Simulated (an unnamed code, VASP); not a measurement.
**Mg3GeN in two plane-wave programs**

One calculation is typed for both programs; each brings its own data sets. How far apart do they land? The cell is taken from a series of runs on this material, whose earlier steps may have relaxed, scaled, displaced or heated it; both programs get it as it stands.

Main program and level: unnamed code; plane waves, with VASP 6.6.1 beside it; PBE.

The structure was built from a prototype and need not be the compound's stable phase.

**1. The structure**

The structure is cubic, space group Pm-3m (No. 221). Conventional cell: a = 3.984 Å, b = 3.984 Å, c = 3.984 Å, α = 90.00°, β = 90.00°, γ = 90.00°. Nearest to Ge lie 12 Mg at 2.82 Å. Nearest to Mg lie 2 N at 1.99 Å. Nearest to N lie 6 Mg at 1.99 Å. As first built, before any earlier steps moved the atoms or strained the cell (in the runner's words): all Mn replaced by Mg and Sn replaced by Ge in the Pm-3m structure of Mn3SnN. Farther neighbours and most contacts between anions are not listed.

As a file:

```cif
data_structure
_symmetry_space_group_name_H-M 'Pm-3m'
_symmetry_Int_Tables_number 221
_cell_length_a 3.9842
_cell_length_b 3.9842
_cell_length_c 3.9842
_cell_angle_alpha 90.000
_cell_angle_beta 90.000
_cell_angle_gamma 90.000
_cell_volume 63.25
loop_
_atom_site_label
_atom_site_type_symbol
_atom_site_symmetry_multiplicity
_atom_site_Wyckoff_symbol
_atom_site_fract_x
_atom_site_fract_y
_atom_site_fract_z
_atom_site_occupancy
Ge1 Ge 1 a 0.00000 0.00000 0.00000 1
Mg1 Mg 3 c 0.50000 0.50000 0.00000 1
N1 N 1 b 0.50000 0.50000 0.50000 1
```

**2. The unnamed code: relaxation of cell and atoms, PBE**

The unnamed code runs on its default PAW (the set named soft_2) files.

The relaxed volume is the usual yardstick between codes: in a stiff, nearly cubic crystal its relative difference is about their pressure difference at one cell divided by the bulk modulus.

File input.yaml:

```yaml
crystal:
  lattice:
    - [3.98423923, 0.0, 0.0]
    - [0.0, 3.98423923, 0.0]
    - [0.0, 0.0, 3.98423923]
  atoms:
    - { symbol: Ge, position: [0.0, 0.0, 0.0] }
    - { symbol: Mg, position: [0.5, 0.5, 0.0] }
    - { symbol: Mg, position: [0.5, 0.0, 0.5] }
    - { symbol: Mg, position: [0.0, 0.5, 0.5] }
    - { symbol: "N", position: [0.5, 0.5, 0.5] }
kpoints:
  mp_grid: { grid: [6, 6, 6] }
scf:
  occupations: { method: fermi_dirac, width: 0.05 }
hamiltonian:
  xc: pbe
  pseudopotentials: { kind: paw }
output:
  forces: true
  stress: true
relax:
  f_tol: 0.02
  max_steps: 50
  cell: {}
```

The run is started by

```console
> dft run input.yaml --threads 2 --pin off --max-ram 5120MiB --backend cpu --events-out ev --progress --plain --runs-dir out
```

Numbers of over 12 decimals in the logs are rounded to 6 here.

Output:

```text
Engine: dft, x86_64-unknown-linux-gnu
Pseudopotentials: kind: paw
Pseudopotential: Ge, paw, valence charge 14, recommended cutoff 420 eV (normal), Ge.paw
Pseudopotential: Mg, paw, valence charge 10, recommended cutoff 420 eV (normal), Mg.paw
Pseudopotential: N, paw, valence charge 5, recommended cutoff 420 eV (normal), N.paw
Functional definition: PBE
  parameter kappa = 0.804
  parameter beta = 0.066725
  exchange = pbe_x(kappa = kappa, mu = beta*pi^2/3)
  correlation = pbe_c(beta = beta)
Crystal: 5 atoms, lattice volume = 63.246 Å³
Basis set: ecut = 420 eV, 1237 PW (Γ), exchange–correlation on 54×54×54 points (8 copies of the dense FFT grid, shifted against one another)
Bands: 30, of which v1, the nominal top of the filled ones, is band 25 counted from 1 (24 counted from 0)
Symmetry: 48 space group operations
Space group: Pm-3m (ITA 221), of the structure as read, at distance tolerance 4.0e-5 Å
k-points: 20 of 216
Non-local potential: Ge, projectors of the file, l = 0: 2, l = 1: 2, l = 2: 3, l = 3: 1
Non-local potential: Mg, projectors of the file, l = 0: 3, l = 1: 2, l = 2: 1
Non-local potential: N, projectors of the file, l = 0: 2, l = 1: 2, l = 2: 1
PAW form: soft (Blöchl's): semilocal exchange-correlation on the pseudo side does not see the compensation charge
PAW one-centre angular grid: Ge, 590 points (default); XC on 64 Gauss nodes
PAW one-centre angular grid: Mg, 110 points (default); XC on 64 Gauss nodes
PAW one-centre angular grid: N, 110 points (default); XC on 64 Gauss nodes
Initial density: superposition of atomic densities (neutral atoms: chi_scale 0, normalization atom), corrected by the library's trained network
Initial wavefunctions: pseudopotential atomic-orbital guess
Functional: x = pbe(κ = 0.804, μ = 0.219515), c = pbe(β = 0.066725)
SCF iter   1: F=—  HF=-10451.567947 eV  |F-HF|=—  |Δ(HF+E_count)|=         —  Δρ=6.92e-3  dr2=6.62e-2  ethr=1.77e-3  ⟨swp⟩=6.2  Hψ=2517  notcnv=0
preconditioner: auto → Kerker (q_TF=auto, 2.615 Å⁻¹)  [metal: Δε(μ)=0.129 eV  Ē_g=10.248 eV  σ=0.050 eV  W_gap=0.49  n_scr=18 (ndim 8)  ℏωp=18.1 eV  f_vac=0.000  D(μ)=1.42/eV (n_scr^D=6)]
SCF iter   2: F=—  HF=-10451.555303 eV  |F-HF|=—  |Δ(HF+E_count)|=   1.26e-2  Δρ=3.21e-3  dr2=1.66e-2  ethr=1.35e-4  ⟨swp⟩=2.0  Hψ=843  notcnv=0  defer=12
preconditioner: auto → Resta (q_TF=auto, 2.615 Å⁻¹)  ε∞=4.1  [insulator: Δε(μ)=0.142 eV  Ē_g=10.206 eV  σ=0.050 eV  W_gap=0.58  n_scr=18 (ndim 8)  ℏωp=18.1 eV  f_vac=0.000  D(μ)=1.64/eV (n_scr^D=6)  ε∞_Penn≈4.1]
SCF iter   3: F=—  HF=-10451.550303 eV  |F-HF|=—  |Δ(HF+E_count)|=   5.00e-3  Δρ=1.23e-3  dr2=2.64e-3  ethr=3.39e-5  ⟨swp⟩=2.0  Hψ=785  notcnv=0  defer=12
SCF iter   4: F=—  HF=-10451.549426 eV  |F-HF|=—  |Δ(HF+E_count)|=   8.77e-4  Δρ=3.71e-4  dr2=5.60e-5  ethr=5.39e-6  ⟨swp⟩=2.0  Hψ=824  notcnv=0  defer=12
SCF iter   5: F=—  HF=-10451.549844 eV  |F-HF|=—  |Δ(HF+E_count)|=   4.19e-4  Δρ=1.55e-4  dr2=1.55e-5  ethr=1.14e-7  ⟨swp⟩=2.0  Hψ=829  notcnv=0  defer=12
SCF iter   6: F=—  HF=-10451.549838 eV  |F-HF|=—  |Δ(HF+E_count)|=   6.20e-6  Δρ=4.05e-5  dr2=1.05e-6  ethr=3.17e-8  ⟨swp⟩=2.0  Hψ=824  notcnv=0  defer=12
SCF iter   7: F=-10451.549838 eV  HF=-10451.549838 eV  |F-HF|=1.75e-8  |Δ(HF+E_count)|=   2.07e-7  Δρ=8.33e-6  dr2=3.93e-8  ethr=2.04e-10  ⟨swp⟩=3.1  Hψ=2409  notcnv=0
SCF 1 converged in 7 iterations: F = -10451.549838 eV  dr2 = 3.93e-8
  greatest PAW one-centre occupation: 1.000 electrons in one spin orbital (limit 2), on the Mg atom at site 3 (counted from 0), in its partial waves of l = 0
relax step   1: F+E_penalty+E_count = -10451.54983800 eV  Δ(F+E_penalty+E_count) = +0.000e0 eV  max|allowed force component| = 2.601e-29 eV/Å  Δτ_max = 0.0000 Å  P = +25.651 GPa  Ω = 63.246 Å³  (7 SCF iters, dr2 threshold 1.00e-7 eV, accepted)
[...]
relax step   5: F+E_penalty+E_count = -10452.51470880 eV  Δ(F+E_penalty+E_count) = -3.308e-4 eV  max|allowed force component| = 8.099e-30 eV/Å  Δτ_max = 0.0000 Å  P = -0.006 GPa  Ω = 77.604 Å³  energy of the carried Pulay correction = -1.164e-2 eV  (4 SCF iters, dr2 threshold 1.52e-7 eV, accepted)
[...]
relax step   6: F+E_penalty+E_count = -10452.54729611 eV  Δ(F+E_penalty+E_count) = -3.259e-2 eV  max|allowed force component| = 8.980e-30 eV/Å  Δτ_max = 0.0000 Å  P = +0.576 GPa  Ω = 77.604 Å³  stress off target by 5.76e-1 GPa  SCF on the basis re-selected at this cell (its energy is not comparable with the rows above)  (8 SCF iters)
[...]
relax step   7: F+E_penalty+E_count = -10452.54791058 eV  Δ(F+E_penalty+E_count) = -6.145e-4 eV  max|allowed force component| = 1.737e-29 eV/Å  Δτ_max = 0.0000 Å  P = +0.041 GPa  Ω = 78.124 Å³  energy of the carried Pulay correction = -3.842e-4 eV  (5 SCF iters, dr2 threshold 5.00e-7 eV, accepted)
[...]
relax step   8: F+E_penalty+E_count = -10452.54834720 eV  Δ(F+E_penalty+E_count) = -4.366e-4 eV  max|allowed force component| = 1.660e-29 eV/Å  Δτ_max = 0.0000 Å  P = +0.042 GPa  Ω = 78.124 Å³  stress off target by 4.15e-2 GPa  SCF on the basis re-selected at this cell (its energy is not comparable with the rows above)  (7 SCF iters)
basis re-selected at this cell: Δ(F+E_penalty+E_count) = -4.366e-4 eV, ΔP = +0.000 GPa vs the last step (what re-selecting the basis moved, of the pressure what is left beyond the Pulay correction that the steps carried, after the strain that the cell walked since its last selection, with what the two solves' SCF thresholds leave and, on support functions, any second-order correction that the steps lacked; it is no m [...]
SCF converged after 7 iterations
Free energy (F): -10452.548347 eV
Harris-Foulkes:  -10452.548347 eV  (|F-HF|=9.09e-12)
Internal energy: -10452.531528 eV  (E = F + TS)
E sigma→0 (E₀):  -10452.539938 eV
Entropy (-TS):   -0.016819 eV (-3.364 meV/atom)
Fermi energy:    8.288526 eV
--- Per-component energies (eV) ---
  E_band       = -1111.016479
  E_kinetic    = 471.250268
  E_local      = -6907.955968  (includes V_loc(G=0)·N_el)
  E_nonlocal   = 747.974560
  E_hartree    = 2622.811124
  E_xc         = -224.726197
  E_vxc        = -256.004393  (∫ρ·V_xc dr)
  E_paw        = -3021.937662  (= ΣΔE_a)
  E_vpaw       = -411.903669  (= ΣTr[D̂ρ^β])
  E_aug_tail   = 0.000435  (compensation charges beyond the density's cutoff)
  E_ewald      = -4139.948089
  E_smearing   = -0.016819  (= −TS)
  E_closure    = -0.000000  (closes the sum)
  Σ components = -10452.548347   (vs F -10452.548347, Δ=0.00e0)
--- Forces (eV/Å), atoms counted from 1 ---
  atom   1  Ge     0.00000000    -0.00000000     0.00000000
  atom   2  Mg     0.00000000     0.00000000     0.00000000
  atom   3  Mg    -0.00000000    -0.00000000     0.00000000
  atom   4  Mg     0.00000000     0.00000000    -0.00000000
  atom   5  N     -0.00000000     0.00000000     0.00000000
  max |Σ_I F_I| component: 3.27e-29 eV/Å
--- Stress (GPa, compression-positive) ---
        0.041517       0.000000       0.000000
        0.000000       0.041517       0.000000
        0.000000       0.000000       0.041517
  P = ⅓ Tr σ = 0.0415 GPa (0.415 kbar)
--- Relaxed structure (6 steps of the walk, 6 accepted, 2 SCFs on fresh bases) ---
  F+E_penalty+E_count = -10452.54834720 eV   max|allowed force component| = 1.660e-29 eV/Å   (the final SCF, on the basis selected at the relaxed cell)
  cell:  # Å, volume = 78.1244 Å³
    - [4.274929, 0, 0]
    - [0, 4.274929, 0.0]
    - [0, 0.0, 4.274929]
  atoms:
    - { symbol: Ge, position: [0, 0, 0] }
    - { symbol: Mg, position: [0.5, 0.5, 0] }
    - { symbol: Mg, position: [0.5, 0, 0.5] }
    - { symbol: Mg, position: [0, 0.5, 0.5] }
    - { symbol: N, position: [0.5, 0.5, 0.5] }
```

It took 9.9 s on 2 threads of Intel Xeon Platinum 8488C (Sapphire Rapids), shared host; peak memory 0.43 GiB.

In the SCF lines HF is the Harris–Foulkes energy and dr2 the Hartree energy of the density residual, in eV; the loop may stop once dr2 is under the threshold and the program's other checks hold. Hψ counts applications of the Hamiltonian.

**3. VASP: relaxation of cell and atoms, PBE**

The same cell, functional, mesh and smearing now go to VASP, with its own data sets.

Lines of VASP's logs that name or quote its potential files are left out.

File INCAR:

```
SYSTEM = Mg3GeN
PREC = Accurate
ENCUT = 600
EDIFF = 1E-7
ISMEAR = -1
SIGMA = 0.05
LREAL = .FALSE.
LASPH = .TRUE.
NELM = 100
ALGO = Normal
ISIF = 3
LWAVE = .FALSE.
LCHARG = .FALSE.
GGA = PE
IBRION = 2
NSW = 70
EDIFFG = -0.02
```

File POSCAR:

```
Mg3GeN
1.0
    3.9842392300      0.0000000000      0.0000000000
    0.0000000000      3.9842392300      0.0000000000
    0.0000000000      0.0000000000      3.9842392300
Ge Mg N
1 3 1
Direct
    0.0000000000      0.0000000000      0.0000000000
    0.5000000000      0.5000000000      0.0000000000
    0.5000000000      0.0000000000      0.5000000000
    0.0000000000      0.5000000000      0.5000000000
    0.5000000000      0.5000000000      0.5000000000
```

File KPOINTS:

```
Automatic mesh
0
G
  6 6 6
  0 0 0
```

Potentials, in the order of the species: Ge_d, Mg and N (PBE family, release 64).

The run is started by

```console
> mpirun -np 1 vasp_std > vasp.out
```

Output:

```text
[banner, memory and clock lines left out]
POSCAR found type information on POSCAR GeMgN
 POSCAR found :  3 types and       5 ions
 LDA part: xc-table for (Slater+PW92), standard interpolation
 POSCAR, INCAR and KPOINTS ok, starting setup
 FFT: planning ... GRIDC
 FFT: planning ... GRID_SOFT
 FFT: planning ... GRID
 WAVECAR not read
 entering main loop
N       E                     dE             d eps       ncg     rms          rms(c)
DAV:   1     0.160833055246E+03    0.16083E+03   -0.13108E+04   664   0.289E+03
DAV:   2    -0.199965514668E+01   -0.16283E+03   -0.16050E+03   752   0.555E+02
DAV:   3    -0.223465502731E+02   -0.20347E+02   -0.20319E+02   704   0.135E+02
DAV:   4    -0.229683056376E+02   -0.62176E+00   -0.62153E+00   800   0.265E+01
DAV:   5    -0.229783686959E+02   -0.10063E-01   -0.10063E-01   784   0.337E+00    0.108E+01
DAV:   6    -0.186103543853E+02    0.43680E+01   -0.25019E+01   680   0.304E+01    0.400E+00
DAV:   7    -0.186926153013E+02   -0.82261E-01   -0.21079E+00   680   0.911E+00    0.252E+00
DAV:   8    -0.186499487552E+02    0.42667E-01   -0.39335E-01   688   0.405E+00    0.931E-01
DAV:   9    -0.186292528838E+02    0.20696E-01   -0.19377E-01   712   0.254E+00    0.329E-01
DAV:  10    -0.186311070085E+02   -0.18541E-02   -0.46115E-02   736   0.123E+00    0.246E-01
DAV:  11    -0.186289880163E+02    0.21190E-02   -0.79711E-03   768   0.589E-01    0.594E-02
DAV:  12    -0.186290006431E+02   -0.12627E-04   -0.14998E-03   760   0.211E-01    0.301E-02
DAV:  13    -0.186290033901E+02   -0.27470E-05   -0.80733E-05   752   0.597E-02    0.166E-02
DAV:  14    -0.186290101714E+02   -0.67813E-05   -0.24499E-04   744   0.777E-02    0.258E-02
DAV:  15    -0.186289959962E+02    0.14175E-04   -0.50035E-05   768   0.430E-02    0.916E-03
DAV:  16    -0.186289951172E+02    0.87904E-06   -0.10983E-05   736   0.182E-02    0.123E-03
DAV:  17    -0.186289951447E+02   -0.27571E-07   -0.23879E-07   704   0.456E-03
   1 F= -.18628995E+02 E0= -.18621241E+02  d E =-.186290E+02
[...]
2 F= -.19515423E+02 E0= -.19506810E+02  d E =-.886428E+00
[...]
3 F= -.19605583E+02 E0= -.19597148E+02  d E =-.976588E+00
       N       E                     dE             d eps       ncg     rms          rms(c)
DAV:   1    -0.196087167143E+02   -0.31340E-02   -0.46723E-02   824   0.340E+00    0.328E-01
DAV:   2    -0.196063303235E+02    0.23864E-02   -0.86027E-03   744   0.105E+00    0.148E-01
DAV:   3    -0.196058632009E+02    0.46712E-03   -0.12497E-03   856   0.350E-01    0.809E-02
DAV:   4    -0.196056853662E+02    0.17783E-03   -0.20146E-04   736   0.139E-01    0.276E-02
DAV:   5    -0.196056654227E+02    0.19944E-04   -0.39215E-05   776   0.771E-02    0.120E-02
DAV:   6    -0.196056642151E+02    0.12076E-05   -0.10225E-05   680   0.211E-02    0.459E-03
DAV:   7    -0.196056639438E+02    0.27130E-06   -0.13440E-06   672   0.747E-03    0.931E-04
DAV:   8    -0.196056639181E+02    0.25711E-07   -0.10998E-07   416   0.223E-03
   4 F= -.19605664E+02 E0= -.19597218E+02  d E =-.976669E+00
[... lines that VASP prints between these steps are left out, but for these:]
 ZBRENT: interpolating
 reached required accuracy - stopping structural energy minimisation
```

Parts of OUTCAR (step 3):

```text
 ion  position               nearest neighbor table
   1  0.000  0.000  0.000-   2 2.82   3 2.82   4 2.82   3 2.82   4 2.82   2 2.82   4 2.82   4 2.82
                             2 2.82   3 2.82   3 2.82   2 2.82
   2  0.500  0.500  0.000-   5 1.99   5 1.99   4 2.82   1 2.82   3 2.82   4 2.82   3 2.82   1 2.82
                             3 2.82   3 2.82   1 2.82   4 2.82   4 2.82   1 2.82
   3  0.500  0.000  0.500-   5 1.99   5 1.99   4 2.82   1 2.82   1 2.82   2 2.82   2 2.82   4 2.82
                             2 2.82   2 2.82   1 2.82   4 2.82   1 2.82   4 2.82
   4  0.000  0.500  0.500-   5 1.99   5 1.99   3 2.82   1 2.82   1 2.82   2 2.82   1 2.82   3 2.82
                             1 2.82   2 2.82   3 2.82   2 2.82   2 2.82   3 2.82
   5  0.500  0.500  0.500-   2 1.99   3 1.99   4 1.99   2 1.99   3 1.99   4 1.99

----------------------------------------------------------------------------------------

  volume of cell :      63.2465

  direct lattice vectors                    reciprocal lattice vectors
     3.984239230  0.000000000  0.000000000     0.250988945  0.000000000  0.000000000
     0.000000000  3.984239230  0.000000000     0.000000000  0.250988945  0.000000000
     0.000000000  0.000000000  3.984239230     0.000000000  0.000000000  0.250988945

 Following reciprocal coordinates:
            Coordinates               Weight
  0.000000  0.000000  0.000000      1.000000
  0.166667  0.000000  0.000000      6.000000
  0.333333  0.000000  0.000000      6.000000
  0.500000  0.000000  0.000000      3.000000
  0.166667  0.166667  0.000000     12.000000
  0.333333  0.166667  0.000000     24.000000
  0.500000  0.166667  0.000000     12.000000
  0.333333  0.333333  0.000000     12.000000
  0.500000  0.333333  0.000000     12.000000
[...]
k-point     9 :       0.5000    0.3333    0.0000
  band No.  band energies     occupation
      1     -19.3803      2.00000
      2     -19.3794      2.00000
      3     -19.3792      2.00000
      4     -19.3740      2.00000
      5     -19.3714      2.00000
      6      -9.1457      2.00000
      7      -3.7625      2.00000
      8      -0.5890      2.00000
      9      -0.2661      2.00000
     10       1.5080      2.00000
     11       3.0545      2.00000
     12       3.6718      2.00000
     13       4.6912      0.00123
     14       6.5569      0.00000
     15       7.3210      0.00000
     16       8.6043      0.00000

 k-point    10 :       0.5000    0.5000    0.0000
  band No.  band energies     occupation
      1     -19.3806      2.00000
      2     -19.3794      2.00000
      3     -19.3794      2.00000
      4     -19.3738      2.00000
      5     -19.3708      2.00000
      6      -9.1047      2.00000
      7      -3.4701      2.00000
      8      -0.8459      2.00000
      9      -0.8459      2.00000
     10       1.5538      2.00000
     11       3.7059      1.99999
     12       3.7059      1.99999
     13       4.9522      0.00001
     14       5.6523      0.00000
     15       7.0991      0.00000
     16       8.2810      0.00000

 k-point    11 :       0.1667    0.1667    0.1667
  band No.  band energies     occupation
      1     -19.3791      2.00000
      2     -19.3791      2.00000
      3     -19.3791      2.00000
      4     -19.3743      2.00000
      5     -19.3743      2.00000
      6      -9.3386      2.00000
      7      -4.1935      2.00000
      8       0.4792      2.00000
      9       0.4792      2.00000
     10       1.5308      2.00000
     11       2.8976      2.00000
     12       3.9992      1.99684
     13       3.9992      1.99684
     14       8.0095      0.00000
     15       8.0095      0.00000
     16       8.6929      0.00000

------------------------ aborting loop because EDIFF is reached ----------------------------------------

  FORCE on cell =-STRESS in cart. coord.  units (eV):
  Direction    XX          YY          ZZ          XY          YZ          ZX
  --------------------------------------------------------------------------------------
  augment   126.95792   126.95792   126.95792     0.00000     0.00000    -0.00000
  -------------------------------------------------------------------------------------
  Total       -0.0540774     -0.0540774     -0.0540774      0.0000000      0.0000000      0.0000000
  in kB       -1.1106686     -1.1106686     -1.1106686      0.0000000      0.0000000      0.0000000
  external PRESSURE =      -1.1106686 kB  Pullay stress =       0.0000000 kB

 VOLUME and BASIS-vectors are now :
 -----------------------------------------------------------------------------
  energy-cutoff  :      600.00
  volume of cell :       78.01
      direct lattice vectors                 reciprocal lattice vectors
     4.272813044  0.000000000  0.000000000     0.234037855 -0.000000000 -0.000000000
     0.000000000  4.272813044  0.000000000    -0.000000000  0.234037855  0.000000000
     0.000000000 -0.000000000  4.272813044    -0.000000000 -0.000000000  0.234037855

 POSITION                                       TOTAL-FORCE (eV/Angst)
 -----------------------------------------------------------------------------------
      0.00000      0.00000      0.00000        -0.000000      0.000000      0.000000
      2.13641      2.13641      0.00000        -0.000000     -0.000000      0.000000
      2.13641     -0.00000      2.13641        -0.000000      0.000000      0.000000
      0.00000      2.13641      2.13641        -0.000000      0.000000      0.000000
      2.13641      2.13641      2.13641         0.000000     -0.000000      0.000000
 -----------------------------------------------------------------------------------
    total drift:                                0.000000      0.000000     -0.000000

  FREE ENERGIE OF THE ION-ELECTRON SYSTEM (eV)
  ---------------------------------------------------
  free  energy   TOTEN  =       -19.6056639181 eV

  energy  without entropy=      -19.5887729218  energy(sigma->0) =      -19.59721842

 reached required accuracy - stopping structural energy minimisation

[... 9 further parts left out ...]
```

**4. Side by side**

Known differences besides the potentials themselves: the data sets hold 49 valence electrons in the unnamed code (on its default PAW (the set named soft_2) files) and 25 in VASP; the cutoff is 420 eV in the unnamed code and 600 eV in VASP; the unnamed code adds a Pulay correction to the stress that steers its cell, VASP none. Total energies have different zeros and are not compared.

Both answers:

| quantity | unnamed code | VASP | difference |
| --- | --- | --- | --- |
| volume (Å³) | 78.12 | 78.01 | +0.15 % |
| edge a after relaxation, in the typed setting (Å) | 4.275 | 4.273 | +0.05 % |

**5. What came out**

| Property | Result |
| --- | --- |
| difference in volume (relaxation of cell and atoms, PBE) | 0.15 % |

What this shows: The difference in volume is 0.15 % (relaxation of cell and atoms, PBE), within the 1.2 % picked in this series as the mark of a large difference, as far as the stopping tolerances let one tell. The data sets hold unlike numbers of valence electrons (49 in the unnamed code and 25 in VASP), so part of the differences may come from the potentials. How closely two codes agree says nothing of how well the functional describes the real material.

[Lines on the potential files, build, host, timing and source positions are cut from VASP's logs without a mark.]

[Logs are printed without paths, hosts, clocks, repeated set-up lines and the standing remarks that a program may print on its own settings, such as how far it seeks lower states.]

[Hosts, paths, dates, database ids (printed as entryN), source tags and the programs' standing remarks are cut or masked in the printed files.]

[VASP runs that did not converge can be left out without a line of their own.]
